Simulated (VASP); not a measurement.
# GaNi (Pm-3m) in VASP: vibrations by perturbation theory with PBEsol

Aim: the vibrations by perturbation theory of GaNi with PBEsol.

All numbers are computed with VASP 6.6.1; they aren't measurements. Logs are shortened: lines on timing, memory, paths and dates and some standing lists are left out, and cuts for length are marked.

## 1. The cell of the first run

Symmetry: Pm-3m, No. 221, cubic system. Conventional cell: a = 2.874 Å, b = 2.874 Å, c = 2.874 Å, α = 90.00°, β = 90.00°, γ = 90.00°. Within 3.3 Å of Ga (site symmetry m-3m) lie 8 Ni at 2.49 Å and 6 Ga at 2.87 Å. Ni (site symmetry m-3m) has 8 Ga at 2.49 Å and 6 Ni at 2.87 Å within 3.3 Å.

## 2. Vibrations by perturbation theory, PBEsol

INCAR

```
PREC     = Accurate       # precision mode
ENCUT    = 520            # plane-wave cutoff, eV
EDIFF    = 1E-8           # SCF threshold, eV
ISMEAR   = -1             # smearing method
SIGMA    = 0.15           # smearing width, eV
LREAL    = F              # projectors in reciprocal space
LASPH    = T              # aspherical terms in the spheres
NELM     = 80             # most SCF steps
ALGO     = Normal         # electronic algorithm
ISIF     = 2              # what is computed and relaxed
LWAVE    = F              # write WAVECAR
LCHARG   = F              # write CHGCAR
GGA      = PS             # functional
NBANDS   = 18             # bands
IBRION   = 8              # ionic algorithm
NSW      = 1              # ionic steps
```

KPOINTS

```
regular mesh
0
Gamma
  14 14 14
```

POSCAR

```
GaNi
1.0
    2.8744257545      0.0000000000      0.0000000000
    0.0000000000      2.8744257545      0.0000000000
    0.0000000000      0.0000000000      2.8744257545
Ga Ni
1 1
Direct
    0.0000000000      0.0000000000      0.0000000000
    0.5000000000      0.5000000000      0.5000000000
```

Potentials or basis: VASP PAW PBE potentials, release 64 (Ga_d, Ni).

On the command line:

```console
$ cat potpaw_PBE.64/Ga_d/POTCAR potpaw_PBE.64/Ni/POTCAR > POTCAR
$ mpirun -np 1 vasp_std > vasp.out
```

OUTCAR:

```text
PREC = Accurate
   ENCUT = 520
   EDIFF = 1E-8
   ISMEAR = -1
   LREAL = F
   LASPH = T
   NELM = 80
   ISIF = 2
   GGA = PS
   IBRION = 8
   NSW = 1

 ion  position               nearest neighbor table
   1  0.000  0.000  0.000-   2 2.49   2 2.49   2 2.49   2 2.49   2 2.49   2 2.49   2 2.49   2 2.49

   2  0.500  0.500  0.500-   1 2.49   1 2.49   1 2.49   1 2.49   1 2.49   1 2.49   1 2.49   1 2.49

  LATTYP: Found a simple cubic cell.
 ALAT       =     2.8744257545

  Lattice vectors:

 A1 = (   2.8744257545,   0.0000000000,   0.0000000000)
 A2 = (   0.0000000000,   2.8744257545,   0.0000000000)
 A3 = (   0.0000000000,   0.0000000000,   2.8744257545)

Analysis of symmetry for initial positions (statically):
=====================================================================
 Subroutine PRICEL returns:
 Original cell was already a primitive cell.

 Routine SETGRP: Setting up the symmetry group for a
 simple cubic supercell.

 Subroutine GETGRP returns: Found 48 space group operations
 (whereof 48 operations were pure point group operations)
 out of a pool of 48 trial point group operations.

The static configuration has the point symmetry O_h .

Analysis of symmetry for dynamics (positions and initial velocities):
=====================================================================
 Subroutine PRICEL returns:
 Original cell was already a primitive cell.

 Routine SETGRP: Setting up the symmetry group for a
 simple cubic supercell.

 Subroutine GETGRP returns: Found 48 space group operations
 (whereof 48 operations were pure point group operations)
 out of a pool of 48 trial point group operations.

The dynamic configuration has the point symmetry O_h .

 Subroutine INISYM returns: Found 48 space group operations
 (whereof 48 operations are pure point group operations),
 and found     1 'primitive' translations

----------------------------------------------------------------------------------------

                                     Primitive cell

  volume of cell :      23.7494

  direct lattice vectors                    reciprocal lattice vectors
     2.874425754  0.000000000  0.000000000     0.347895575  0.000000000  0.000000000
     0.000000000  2.874425754  0.000000000     0.000000000  0.347895575  0.000000000
     0.000000000  0.000000000  2.874425754     0.000000000  0.000000000  0.347895575

  length of vectors
     2.874425754  2.874425754  2.874425754     0.347895575  0.347895575  0.347895575

  position of ions in fractional coordinates (direct lattice)
     0.000000000  0.000000000  0.000000000
     0.500000000  0.500000000  0.500000000

  ion indices of the primitive-cell ions
   primitive index   ion index
                 1           1
                 2           2

----------------------------------------------------------------------------------------

 KPOINTS: regular mesh

Automatic generation of k-mesh.
 Grid dimensions read from file:
 generate k-points for:   14   14   14

 Generating k-lattice:

  Cartesian coordinates                     Fractional coordinates (reciprocal lattice)
     0.024849684  0.000000000  0.000000000     0.071428571  0.000000000  0.000000000
     0.000000000  0.024849684  0.000000000     0.000000000  0.071428571  0.000000000
     0.000000000  0.000000000  0.024849684     0.000000000  0.000000000  0.071428571

  Length of vectors
     0.024849684  0.024849684  0.024849684

  Shift w.r.t. Gamma in fractional coordinates (k-lattice)
     0.000000000  0.000000000  0.000000000

 Subroutine IBZKPT returns following result:
 ===========================================

 Found    120 irreducible k-points:

 Following reciprocal coordinates:
            Coordinates               Weight
  0.000000  0.000000  0.000000      1.000000
  0.071429  0.000000  0.000000      6.000000
  0.142857  0.000000  0.000000      6.000000
  0.214286  0.000000  0.000000      6.000000
  0.285714  0.000000  0.000000      6.000000
  0.357143  0.000000  0.000000      6.000000
[... 16 lines left out ...]
  0.285714  0.214286  0.000000     24.000000
  0.357143  0.214286  0.000000     24.000000
 [... further k-points ...]
   k-points           NKPTS =    120   k-points in BZ     NKDIM =    120   number of bands    NBANDS=     18
   number of dos      NEDOS =    301   number of ions     NIONS =      2
   total plane-waves  NPLWV =  13824
   dimension x,y,z NGX =    24 NGY =   24 NGZ =   24
   dimension x,y,z NGXF=    48 NGYF=   48 NGZF=   48
   ions per type =               1   1
   NGX,Y,Z   is equivalent  to a cutoff of  13.88, 13.88, 13.88 a.u.
   NGXF,Y,Z  is equivalent  to a cutoff of  27.76, 27.76, 27.76 a.u.
 SYSTEM =  unknown system
   PREC   = accura    normal or accurate (medium, high low for compatibility)
   ISTART =      0    job   : 0-new  1-cont  2-samecut
   ICHARG =      2    charge: 1-file 2-atom 10-const
   ISPIN  =      1    spin polarized calculation?
   LNONCOLLINEAR =      F non collinear calculations
   LSORBIT =      F    spin-orbit coupling
   LASPH  =      T    aspherical Exc in radial PAW
   ENCUT  =  520.0 eV  38.22 Ry    6.18 a.u.   5.34  5.34  5.34*2*pi/ulx,y,z
   NELM   =     80;   NELMIN=  2; NELMDL= -5     # of ELM steps
   EDIFF  = 0.1E-07   stopping-criterion for ELM
   LREAL  =      F    real-space projection
   EDIFFG = 0.1E-06   stopping-criterion for IOM
   NSW    =      1    number of steps for IOM
   IBRION =      8    ionic relax: 0-MD 1-quasi-New 2-CG
   NFREE  =      0    steps in history (QN), initial steepest desc. (CG)
   ISIF   =      2    stress and relaxation
   ISYM   =      2    0-nonsym 1-usesym 2-fastsym
   POTIM  = 0.5000    time-step for ionic-motion
   TEBEG  =    0.0;   TEEND  =   0.0 temperature during run
   PSTRESS=    0.0 pullay stress
   NELECT =      23.0000    total number of electrons
   NUPDOWN=      -1.0000    fix difference up-down
   EMIN   =  10.00;   EMAX   =-10.00  energy-range for DOS
   EFERMI =   0.00;   METHOD = LEGACY
   ISMEAR =    -1;   SIGMA  =   0.15  broadening in eV -4-tet -1-fermi 0-gaus
   EFERMI_NEDOS =   21; number of points for ismear=-14 and -15
   IALGO  =     38    algorithm
   IMIX   =      4    mixing-type and parameters
     AMIX     =   0.40;   BMIX     =  1.00
     AMIX_MAG =   1.60;   BMIX_MAG =  1.00
  volume/ion in A,a.u.               =      11.87        80.13
  Fermi-wavevector in a.u.,A,eV,Ry     =   1.619694  3.060778 35.693648  2.623409
  Thomas-Fermi vector in A             =   2.713754
   LORBIT       =      0    0 simple, 1 ext, 2 COOP (PROOUT), +10 PAW based schemes
   GGA     = PS    functional components
   LHFCALC =     F    Hartree Fock is set to
   AEXX    =    0.0000 exact exchange contribution
   IVDW    =     0    specifies the selected vdW correction
   LEPSILON=     F    determine dielectric tensor
   LRPA    =     F    only Hartree local field effects (RPA)
 non-spin polarized calculation
  energy-cutoff  :      520.00
  volume of cell :       23.75
 maximum number of plane-waves:       657
 NGX is ok and might be reduce to    24
   NGX = 11   NGY = 11   NGZ = 11

--------------------------------------- Ionic step        1  -------------------------------------------

 number of electron      23.0000031 magnetization

 Free energy of the ion-electron system (eV)
  ---------------------------------------------------
  ext. energy  EPLUGINS =         0.00000000
  ---------------------------------------------------
  free energy    TOTEN  =       -10.36144684 eV

  energy without entropy =      -10.29599265  energy(sigma->0) =      -10.32871974

 E-fermi :   9.5048     XC(G=0): -13.3133

 val. band max:        9.5037362289   @ k =   0.2857   0.0000   0.0000
 cond. band min:       9.5189688552   @ k =   0.3571   0.2143   0.1429
 fundamental gap:      0.0152326263
 Fermi energy:         9.5047603536

 k-point     1 :       0.0000    0.0000    0.0000
  band No.  band energies     occupation
      1      -5.7679      2.00000
      2      -5.7679      2.00000
      3      -5.4171      2.00000
      4      -5.4171      2.00000
      5      -5.4171      2.00000
      6      -2.8540      2.00000
[... 481 lines left out ...]
      5      -5.4493      2.00000
      6       0.3181      2.00000
[... 10 lines left out ...]
     17      24.8658      0.00000
     18      25.9223      0.00000

 [... further k-points ...]
[... 5 lines left out ...]
  --------------------------------------------------------------------------------------
  -------------------------------------------------------------------------------------
  Total        0.0398894      0.0398894      0.0398894     -0.0000000      0.0000000      0.0000000
  in kB        2.6910051      2.6910051      2.6910051     -0.0000000      0.0000000      0.0000000
  external PRESSURE =       2.6910051 kB  Pullay stress =       0.0000000 kB

 VOLUME and BASIS-vectors are now :
 -----------------------------------------------------------------------------
  energy-cutoff  :      520.00
  volume of cell :       23.75
      direct lattice vectors                 reciprocal lattice vectors
     2.874425754  0.000000000  0.000000000     0.347895575  0.000000000  0.000000000
     0.000000000  2.874425754  0.000000000     0.000000000  0.347895575  0.000000000
     0.000000000  0.000000000  2.874425754     0.000000000  0.000000000  0.347895575

 POSITION                                       TOTAL-FORCE (eV/Angst)
 -----------------------------------------------------------------------------------
      0.00000      0.00000      0.00000         0.000000      0.000000      0.000000
      1.43721      1.43721      1.43721         0.000000      0.000000      0.000000
 -----------------------------------------------------------------------------------
    total drift:                                0.000000      0.000000     -0.000000

  FREE ENERGIE OF THE ION-ELECTRON SYSTEM (eV)
  ---------------------------------------------------
  free  energy   TOTEN  =       -10.3614468384 eV

  energy  without entropy=      -10.2959926508  energy(sigma->0) =      -10.32871974

[... ionic steps 2 to 3 ...]

--------------------------------------- Ionic step        4  -------------------------------------------

------------------------ aborting loop because EDIFF is reached ----------------------------------------

[... ionic steps 5 to 6 ...]

--------------------------------------- Ionic step        7  -------------------------------------------

 Free energy of the ion-electron system (eV)
  ---------------------------------------------------
  ---------------------------------------------------
  free energy    TOTEN  =        -0.18561136 eV

  energy without entropy =       -0.18561133

------------------------ aborting loop because EDIFF is reached ----------------------------------------

 INTERNAL STRAIN TENSOR  FOR ION    2  DIRECTION 1   (eV/Angst):
 -----------------------------------------------------------------------------
     0.02051  0.00000 -0.00000
    -0.00000  0.00907 -0.00000
    -0.00000 -0.00000  0.00907

 INTERNAL STRAIN TENSOR FOR ION    2 for displacements in x,y,z  (eV/Angst):
          X           Y           Z          XY          YZ          ZX
  --------------------------------------------------------------------------------
  x     0.00000     0.00000     0.00000     0.00000     0.00000     0.00000
  y     0.00000     0.00000     0.00000     0.00000     0.00000     0.00000
  z     0.00000     0.00000     0.00000     0.00000     0.00000     0.00000

 SECOND DERIVATIVES (NOT SYMMETRIZED)
 ------------------------------------
               1X          1Y          1Z          2X          2Y          2Z
  1X    -5.376698    0.000000    0.000000    5.376698   -0.000000   -0.000000
  1Y     0.000000   -5.376698    0.000000   -0.000000    5.376698   -0.000000
  1Z     0.000000    0.000000   -5.376698   -0.000000   -0.000000    5.376698
  2X     5.363708   -0.000000    0.000000   -5.363708    0.000000   -0.000000
  2Y    -0.000000    5.363708    0.000000    0.000000   -5.363708   -0.000000
  2Z     0.000000    0.000000    5.363708   -0.000000   -0.000000   -5.363708

 Eigenvectors and eigenvalues of the dynamical matrix
 ----------------------------------------------------

   1 f  =    6.417384 THz    40.321611 2PiTHz  214.060878 cm-1    26.540154 meV
             X         Y         Z           dx          dy          dz
      0.000000  0.000000  0.000000     0.676492   -0.000000    0.000000
      1.437213  1.437213  1.437213    -0.736450    0.000000    0.000000
[... 21 lines left out ...]
   6 f/i=    0.003867 THz     0.024295 2PiTHz    0.128976 cm-1     0.015991 meV
             X         Y         Z           dx          dy          dz
      0.000000  0.000000  0.000000     0.068905   -0.393679    0.618569
      1.437213  1.437213  1.437213     0.063295   -0.361628    0.568208

--------------------------------------------------------------------------------------------------------

 ELASTIC MODULI CONTR FROM IONIC RELAXATION (kBar)
 Direction    XX          YY          ZZ          XY          YZ          ZX
 --------------------------------------------------------------------------------
 XX           0.0000      0.0000      0.0000      0.0000      0.0000      0.0000
 YY           0.0000      0.0000      0.0000      0.0000      0.0000      0.0000
 ZZ           0.0000      0.0000      0.0000      0.0000      0.0000      0.0000
 XY           0.0000      0.0000      0.0000      0.0000      0.0000      0.0000
 YZ           0.0000      0.0000      0.0000      0.0000      0.0000      0.0000
 ZX           0.0000      0.0000      0.0000      0.0000      0.0000      0.0000
 --------------------------------------------------------------------------------
```

Run time: 7.2 min. Hardware: 1 thread of Oxide Virtual Turin-like, shared host; peak memory 0.38 GiB.

What came out:

* Highest phonon frequency at Γ: 214 cm⁻¹

Phonon frequencies in cm⁻¹ (negative: imaginary):
| q point | frequencies |
| --- | --- |
| (0.000, 0.000, 0.000) | 0 0 0 214 214 214 |

Caveat: the PAW data sets were made with another functional, which shifts forces and pressure a little.
